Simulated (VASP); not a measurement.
# InAg (Pm-3m) in VASP: settings compared

The runs below take InAg through single point, with LDA, PBEsol, r2SCAN.

Everything below comes from runs of VASP 6.6.1. Logs are shortened: lines on timing, memory, paths and dates and some standing lists are left out, and cuts for length are marked.

## Step 1: The crystal as given

The structure is cubic, space group Pm-3m (No. 221). Conventional cell: a = 3.465 Å, b = 3.465 Å, c = 3.465 Å, α = 90.00°, β = 90.00°, γ = 90.00°. In (site symmetry m-3m) is surrounded by 8 Ag at 3.00 Å. Ag (site symmetry m-3m) is surrounded by 8 In at 3.00 Å.

The cell comes from a database or a generator and needn't be the stable form of this composition.

## Step 2: Single point, LDA

Contents of INCAR:

```
SYSTEM = InAg
  PREC = Accurate
  ENCUT = 520
  EDIFF = 1E-6
  ISMEAR = 0
  SIGMA = 0.1
  LREAL = .False.
  LASPH = .True.
  NELM = 80
  ALGO = Normal
  ISIF = 2
  LWAVE = .False.
  LCHARG = .True.
  LELF = .True.
  LVHAR = .True.
  NBANDS = 19
```

Contents of KPOINTS:

```
regular mesh
0
Gamma
  9 9 9
  0 0 0
```

Contents of POSCAR:

```
InAg
1.0
    3.4647900000      0.0000000000      0.0000000000
    0.0000000000      3.4647900000      0.0000000000
    0.0000000000      0.0000000000      3.4647900000
In Ag
1 1
Direct
    0.5000000000      0.5000000000      0.5000000000
    0.0000000000      0.0000000000      0.0000000000
```

Potentials or basis: VASP PAW LDA potentials, release 64 (In_d, Ag).

Launch:

```
> cat potpaw_LDA.64/In_d/POTCAR potpaw_LDA.64/Ag/POTCAR > POTCAR
> mpirun -np 1 vasp_std > vasp.out
```

OUTCAR:

```text
SYSTEM = InAg
   PREC = Accurate
   ENCUT = 520
   EDIFF = 1E-6
   ISMEAR = 0
   LREAL = .False.
   LASPH = .True.
   NELM = 80
   ISIF = 2

 ion  position               nearest neighbor table
   1  0.500  0.500  0.500-   2 3.00   2 3.00   2 3.00   2 3.00   2 3.00   2 3.00   2 3.00   2 3.00

   2  0.000  0.000  0.000-   1 3.00   1 3.00   1 3.00   1 3.00   1 3.00   1 3.00   1 3.00   1 3.00

  LATTYP: Found a simple cubic cell.
 ALAT       =     3.4647900000

  Lattice vectors:

 A1 = (   3.4647900000,   0.0000000000,   0.0000000000)
 A2 = (   0.0000000000,   3.4647900000,   0.0000000000)
 A3 = (   0.0000000000,   0.0000000000,   3.4647900000)

Analysis of symmetry for initial positions (statically):
=====================================================================
 Subroutine PRICEL returns:
 Original cell was already a primitive cell.

 Routine SETGRP: Setting up the symmetry group for a
 simple cubic supercell.

 Subroutine GETGRP returns: Found 48 space group operations
 (whereof 48 operations were pure point group operations)
 out of a pool of 48 trial point group operations.

The static configuration has the point symmetry O_h .

Analysis of symmetry for dynamics (positions and initial velocities):
=====================================================================
 Subroutine PRICEL returns:
 Original cell was already a primitive cell.

 Routine SETGRP: Setting up the symmetry group for a
 simple cubic supercell.

 Subroutine GETGRP returns: Found 48 space group operations
 (whereof 48 operations were pure point group operations)
 out of a pool of 48 trial point group operations.

The dynamic configuration has the point symmetry O_h .

 Subroutine INISYM returns: Found 48 space group operations
 (whereof 48 operations are pure point group operations),
 and found     1 'primitive' translations

----------------------------------------------------------------------------------------

                                     Primitive cell

  volume of cell :      41.5940

  direct lattice vectors                    reciprocal lattice vectors
     3.464790000  0.000000000  0.000000000     0.288617781  0.000000000  0.000000000
     0.000000000  3.464790000  0.000000000     0.000000000  0.288617781  0.000000000
     0.000000000  0.000000000  3.464790000     0.000000000  0.000000000  0.288617781

  length of vectors
     3.464790000  3.464790000  3.464790000     0.288617781  0.288617781  0.288617781

  position of ions in fractional coordinates (direct lattice)
     0.500000000  0.500000000  0.500000000
     0.000000000  0.000000000  0.000000000

  ion indices of the primitive-cell ions
   primitive index   ion index
                 1           1
                 2           2

----------------------------------------------------------------------------------------

 KPOINTS: regular mesh

Automatic generation of k-mesh.
 Grid dimensions read from file:
 generate k-points for:    9    9    9

 Generating k-lattice:

  Cartesian coordinates                     Fractional coordinates (reciprocal lattice)
     0.032068642  0.000000000  0.000000000     0.111111111  0.000000000  0.000000000
     0.000000000  0.032068642  0.000000000     0.000000000  0.111111111  0.000000000
     0.000000000  0.000000000  0.032068642     0.000000000  0.000000000  0.111111111

  Length of vectors
     0.032068642  0.032068642  0.032068642

  Shift w.r.t. Gamma in fractional coordinates (k-lattice)
     0.000000000  0.000000000  0.000000000

 Subroutine IBZKPT returns following result:
 ===========================================

 Found     35 irreducible k-points:

 Following reciprocal coordinates:
            Coordinates               Weight
  0.000000  0.000000  0.000000      1.000000
  0.111111  0.000000  0.000000      6.000000
  0.222222  0.000000  0.000000      6.000000
  0.333333  0.000000  0.000000      6.000000
  0.444444  0.000000  0.000000      6.000000
  0.111111  0.111111  0.000000     12.000000
[... 16 lines left out ...]
  0.333333  0.333333  0.111111     24.000000
  0.444444  0.333333  0.111111     48.000000
 [... further k-points ...]
   k-points           NKPTS =     35   k-points in BZ     NKDIM =     35   number of bands    NBANDS=     19
   number of dos      NEDOS =    301   number of ions     NIONS =      2
   total plane-waves  NPLWV =  21952
   dimension x,y,z NGX =    28 NGY =   28 NGZ =   28
   dimension x,y,z NGXF=    56 NGYF=   56 NGZF=   56
   ions per type =               1   1
   NGX,Y,Z   is equivalent  to a cutoff of  13.43, 13.43, 13.43 a.u.
   NGXF,Y,Z  is equivalent  to a cutoff of  26.87, 26.87, 26.87 a.u.
 SYSTEM =  InAg
   PREC   = accura    normal or accurate (medium, high low for compatibility)
   ISTART =      0    job   : 0-new  1-cont  2-samecut
   ICHARG =      2    charge: 1-file 2-atom 10-const
   ISPIN  =      1    spin polarized calculation?
   LNONCOLLINEAR =      F non collinear calculations
   LSORBIT =      F    spin-orbit coupling
   LASPH  =      T    aspherical Exc in radial PAW
   ENCUT  =  520.0 eV  38.22 Ry    6.18 a.u.   6.44  6.44  6.44*2*pi/ulx,y,z
   NELM   =     80;   NELMIN=  2; NELMDL= -5     # of ELM steps
   EDIFF  = 0.1E-05   stopping-criterion for ELM
   LREAL  =      F    real-space projection
   EDIFFG = 0.1E-04   stopping-criterion for IOM
   NSW    =      0    number of steps for IOM
   IBRION =     -1    ionic relax: 0-MD 1-quasi-New 2-CG
   NFREE  =      0    steps in history (QN), initial steepest desc. (CG)
   ISIF   =      2    stress and relaxation
   ISYM   =      2    0-nonsym 1-usesym 2-fastsym
   POTIM  = 0.5000    time-step for ionic-motion
   TEBEG  =    0.0;   TEEND  =   0.0 temperature during run
   PSTRESS=    0.0 pullay stress
   NELECT =      24.0000    total number of electrons
   NUPDOWN=      -1.0000    fix difference up-down
   EMIN   =  10.00;   EMAX   =-10.00  energy-range for DOS
   EFERMI =   0.00;   METHOD = LEGACY
   ISMEAR =     0;   SIGMA  =   0.10  broadening in eV -4-tet -1-fermi 0-gaus
   EFERMI_NEDOS =   21; number of points for ismear=-14 and -15
   IALGO  =     38    algorithm
   IMIX   =      4    mixing-type and parameters
     AMIX     =   0.40;   BMIX     =  1.00
     AMIX_MAG =   1.60;   BMIX_MAG =  1.00
  volume/ion in A,a.u.               =      20.80       140.35
  Fermi-wavevector in a.u.,A,eV,Ry     =   1.362914  2.575533 25.273278  1.857534
  Thomas-Fermi vector in A             =   2.489362
   LORBIT       =      0    0 simple, 1 ext, 2 COOP (PROOUT), +10 PAW based schemes
   GGA     = CA    functional components
   LHFCALC =     F    Hartree Fock is set to
   AEXX    =    0.0000 exact exchange contribution
   IVDW    =     0    specifies the selected vdW correction
   LEPSILON=     F    determine dielectric tensor
   LRPA    =     F    only Hartree local field effects (RPA)
 non-spin polarized calculation
 Gauss-broadening in eV      SIGMA  =   0.10
  energy-cutoff  :      520.00
  volume of cell :       41.59
 maximum number of plane-waves:      1141
 NGX is ok and might be reduce to    28
   NGX = 13   NGY = 13   NGZ = 13

 number of electron      24.0000007 magnetization

 Free energy of the ion-electron system (eV)
  ---------------------------------------------------
  ext. energy  EPLUGINS =         0.00000000
  ---------------------------------------------------
  free energy    TOTEN  =        -6.87148936 eV

  energy without entropy =       -6.86668592  energy(sigma->0) =       -6.86908764

 E-fermi :   8.2684     XC(G=0): -11.5789

 val. band max:        8.2633260917   @ k =   0.3333   0.3333   0.2222
 cond. band min:       8.3144814460   @ k =   0.2222   0.1111   0.1111
 fundamental gap:      0.0511553543
 Fermi energy:         8.2683518504

 k-point     1 :       0.0000    0.0000    0.0000
  band No.  band energies     occupation
      1      -6.4607      2.00000
      2      -6.4607      2.00000
      3      -6.2095      2.00000
      4      -6.2095      2.00000
      5      -6.2095      2.00000
      6      -1.2225      2.00000
[... 11 lines left out ...]
     18      23.3095      0.00000
     19      23.3095      0.00000

 k-point     2 :       0.1111    0.0000    0.0000
  band No.  band energies     occupation
      1      -6.4570      2.00000
      2      -6.4340      2.00000
      3      -6.2179      2.00000
      4      -6.2179      2.00000
      5      -6.2072      2.00000
      6      -1.0533      2.00000
[... 11 lines left out ...]
     18      22.5937      0.00000
     19      22.9690      0.00000

 k-point     3 :       0.2222    0.0000    0.0000
  band No.  band energies     occupation
      1      -6.4475      2.00000
      2      -6.3665      2.00000
      3      -6.2392      2.00000
      4      -6.2392      2.00000
      5      -6.2015      2.00000
      6      -0.5495      2.00000
[... 11 lines left out ...]
     18      21.2069      0.00000
     19      21.2114      0.00000

 k-point     4 :       0.3333    0.0000    0.0000
  band No.  band energies     occupation
      1      -6.4368      2.00000
      2      -6.2902      2.00000
      3      -6.2632      2.00000
      4      -6.2632      2.00000
      5      -6.1950      2.00000
      6       0.2685      2.00000
[... 11 lines left out ...]
     18      19.1525      0.00000
     19      19.3642      0.00000

 k-point     5 :       0.4444    0.0000    0.0000
  band No.  band energies     occupation
      1      -6.4297      2.00000
      2      -6.2788      2.00000
      3      -6.2788      2.00000
      4      -6.2405      2.00000
      5      -6.1907      2.00000
      6       1.3196      2.00000
[... 11 lines left out ...]
     18      17.3061      0.00000
     19      17.8197      0.00000

 k-point     6 :       0.1111    0.1111    0.0000
  band No.  band energies     occupation
      1      -6.4423      2.00000
      2      -6.4184      2.00000
      3      -6.2276      2.00000
      4      -6.2193      2.00000
      5      -6.2129      2.00000
      6      -0.8858      2.00000
[... 11 lines left out ...]
     18      20.9835      0.00000
     19      22.6284      0.00000

 k-point     7 :       0.2222    0.1111    0.0000
  band No.  band energies     occupation
      1      -6.4294      2.00000
      2      -6.3547      2.00000
      3      -6.2520      2.00000
      4      -6.2394      2.00000
      5      -6.2107      2.00000
      6      -0.3892      2.00000
[... 11 lines left out ...]
     18      20.5534      0.00000
     19      21.2650      0.00000

 k-point     8 :       0.3333    0.1111    0.0000
  band No.  band energies     occupation
      1      -6.4188      2.00000
      2      -6.2800      2.00000
      3      -6.2780      2.00000
      4      -6.2642      2.00000
      5      -6.2061      2.00000
      6       0.4079      2.00000
[... 256 lines left out ...]
 k-point    20 :       0.2222    0.2222    0.1111
  band No.  band energies     occupation
      1      -6.3723      2.00000
      2      -6.3062      2.00000
      3      -6.2830      2.00000
      4      -6.2539      2.00000
      5      -6.2445      2.00000
      6       0.2188      2.00000
[... 11 lines left out ...]
     18      19.3259      0.00000
     19      20.9305      0.00000

 k-point    21 :       0.3333    0.2222    0.1111
  band No.  band energies     occupation
      1      -6.3574      2.00000
      2      -6.3191      2.00000
      3      -6.2796      2.00000
      4      -6.2471      2.00000
      5      -6.2342      2.00000
      6       0.8988      2.00000
[... 11 lines left out ...]
     18      19.6777      0.00000
     19      21.3709      0.00000

 k-point    22 :       0.4444    0.2222    0.1111
  band No.  band energies     occupation
      1      -6.3507      2.00000
      2      -6.3429      2.00000
      3      -6.2978      2.00000
      4      -6.2460      2.00000
      5      -6.1849      2.00000
      6       1.5637      2.00000
[... 11 lines left out ...]
     18      20.1429      0.00000
     19      21.4936      0.00000

 k-point    23 :       0.3333    0.3333    0.1111
  band No.  band energies     occupation
      1      -6.3630      2.00000
      2      -6.3302      2.00000
      3      -6.2840      2.00000
      4      -6.2758      2.00000
      5      -6.1750      2.00000
      6       1.3479      2.00000
[... 11 lines left out ...]
     18      19.0497      0.00000
     19      22.9566      0.00000

 k-point    24 :       0.4444    0.3333    0.1111
  band No.  band energies     occupation
      1      -6.3905      2.00000
      2      -6.3204      2.00000
      3      -6.3009      2.00000
      4      -6.2803      2.00000
      5      -6.1291      2.00000
      6       1.6438      2.00000
[... 11 lines left out ...]
     18      19.3419      0.00000
     19      22.2676      0.00000

 [... further k-points ...]

------------------------ aborting loop because EDIFF is reached ----------------------------------------

  FORCE on cell =-STRESS in cart. coord.  units (eV):
  Direction    XX          YY          ZZ          XY          YZ          ZX
  --------------------------------------------------------------------------------------
  -------------------------------------------------------------------------------------
  Total       -1.3051377     -1.3051377     -1.3051377      0.0000000      0.0000000      0.0000000
  in kB      -50.2731591    -50.2731591    -50.2731591      0.0000000      0.0000000      0.0000000
  external PRESSURE =     -50.2731591 kB  Pullay stress =       0.0000000 kB

 VOLUME and BASIS-vectors are now :
 -----------------------------------------------------------------------------
  energy-cutoff  :      520.00
  volume of cell :       41.59
      direct lattice vectors                 reciprocal lattice vectors
     3.464790000  0.000000000  0.000000000     0.288617781  0.000000000  0.000000000
     0.000000000  3.464790000  0.000000000     0.000000000  0.288617781  0.000000000
     0.000000000  0.000000000  3.464790000     0.000000000  0.000000000  0.288617781

 POSITION                                       TOTAL-FORCE (eV/Angst)
 -----------------------------------------------------------------------------------
      1.73239      1.73239      1.73239         0.000000      0.000000      0.000000
      0.00000      0.00000      0.00000         0.000000      0.000000      0.000000
 -----------------------------------------------------------------------------------
    total drift:                                0.000000      0.000000      0.000000

  FREE ENERGIE OF THE ION-ELECTRON SYSTEM (eV)
  ---------------------------------------------------
  free  energy   TOTEN  =        -6.8714893640 eV

  energy  without entropy=       -6.8666859163  energy(sigma->0) =       -6.86908764
```

Wall time 16 s (1 thread of Intel Xeon 6975P-C (Granite Rapids), shared host); peak memory 0.15 GiB.

What came out:

```
Free energy            : -6.8715 eV
Pressure               : -5.0 GPa
Band gap on the k mesh : none (metal or under the smearing width)
```

Levels at points of the mesh, in eV from the Fermi level:
| k point | band 9 | band 10 | band 11 | band 12 | band 13 | band 14 | band 15 | band 16 |
| --- | --- | --- | --- | --- | --- | --- | --- | --- |
| (0.00, 0.00, 0.00) | -4.58 | -4.58 | -4.58 | 3.13 | 3.13 | 3.13 | 6.01 | 8.47 |

## Step 3: Single point, PBEsol

Contents of INCAR:

```
SYSTEM = InAg
PREC = Accurate
ENCUT = 520
EDIFF = 1E-6
ISMEAR = 0
SIGMA = 0.1
LREAL = .FALSE.
LASPH = .TRUE.
NELM = 80
ALGO = Normal
ISIF = 2
LWAVE = .FALSE.
LCHARG = .FALSE.
GGA = PS
NBANDS = 19
```

Contents of KPOINTS:

```
regular mesh
0
G
  9 9 9
  0 0 0
```

POSCAR is that of step 2.

Potentials or basis: VASP PAW PBE potentials, release 64 (In_d, Ag).

Launch:

```
> cat potpaw_PBE.64/In_d/POTCAR potpaw_PBE.64/Ag/POTCAR > POTCAR
> mpirun -np 1 vasp_std > vasp.out
```

Wall time 14 s (1 thread of Intel Xeon 6975P-C (Granite Rapids), shared host); peak memory 0.16 GiB.

The run converged. Its results:

| Item | Value |
| --- | --- |
| Free energy | -6.2111 eV |
| Pressure | -2.3 GPa |
| Band gap on the k mesh | none (metal or under the smearing width) |

Levels at points of the mesh, in eV from the Fermi level:
```csv
k point,band 8,band 9,band 10,band 11,band 12,band 13,band 14,band 15,band 16,band 17
"(0.00, 0.00, 0.00)",-5.41,-4.59,-4.59,-4.59,3.14,3.14,3.14,6.10,8.33,8.33
```

Caveat: the PAW data sets were made with another functional, which shifts forces and pressure a little.

## Step 4: Single point, r2SCAN

POSCAR is that of step 3.

Contents of INCAR.step1:

```
SYSTEM = InAg
ALGO = Normal ; EDIFF = 1E-4
ENCUT = 520 ; GGA = PE
ISMEAR = 0 ; LASPH = .TRUE.
LCHARG = .FALSE. ; LREAL = .FALSE.
LWAVE = .TRUE. ; NBANDS = 19
NELM = 100 ; PREC = Accurate
SIGMA = 0.1
```

Contents of INCAR.step2:

```
SYSTEM = InAg
ALGO = Normal ; EDIFF = 1E-6
ENCUT = 520 ; ISIF = 2
ISMEAR = 0 ; ISTART = 1
LASPH = .TRUE. ; LCHARG = .FALSE.
LMIXTAU = .TRUE. ; LREAL = .FALSE.
LWAVE = .FALSE. ; METAGGA = R2SCAN
NBANDS = 19 ; NELM = 100
PREC = Accurate ; SIGMA = 0.1
```

Contents of KPOINTS:

```
k-points
0
G
  9 9 9
  0 0 0
```

Launch:

```
> cat potpaw_PBE.64/In_d/POTCAR potpaw_PBE.64/Ag/POTCAR > POTCAR
> cp INCAR.step1 INCAR
> mpirun -np 1 vasp_std > vasp.out
> cp INCAR.step2 INCAR
> mpirun -np 1 vasp_std > vasp.out
```

Run time: 65 s. Hardware: 1 thread of Intel Xeon 6975P-C (Granite Rapids), shared host; peak memory 0.17 GiB.

Results (log left out):

```
Free energy            : -43.8246 eV
Pressure               : -0.1 GPa
Band gap on the k mesh : none (metal or under the smearing width)
```

Levels at points of the mesh, in eV from the Fermi level:
```csv
k point,band 9,band 10,band 11,band 12,band 13,band 14,band 15,band 16
"(0.00, 0.00, 0.00)",-4.96,-4.96,-4.96,3.27,3.27,3.27,6.59,8.49
```

Caveat: the PAW data sets were made with another functional, which shifts forces and pressure a little.

## Step 5: Summary

```tsv
level	potentials or basis	gap on the mesh (eV)	pressure (GPa)
LDA	VASP PAW LDA potentials, release 64 (In_d, Ag)	none	-5.0
PBEsol	VASP PAW PBE potentials, release 64 (In_d, Ag)	none	-2.3
r2SCAN	VASP PAW PBE potentials, release 64 (In_d, Ag)	none	-0.1
```

Alike in all rows: task single point; no spin polarisation; cell as given; k mesh 9 × 9 × 9; cutoff (eV) 520; smearing gaussian 0.1 eV.

Caveats: the PAW data sets were made with another functional, which shifts forces and pressure a little (some runs).

Absolute energies hang on the potentials; compare differences alone.
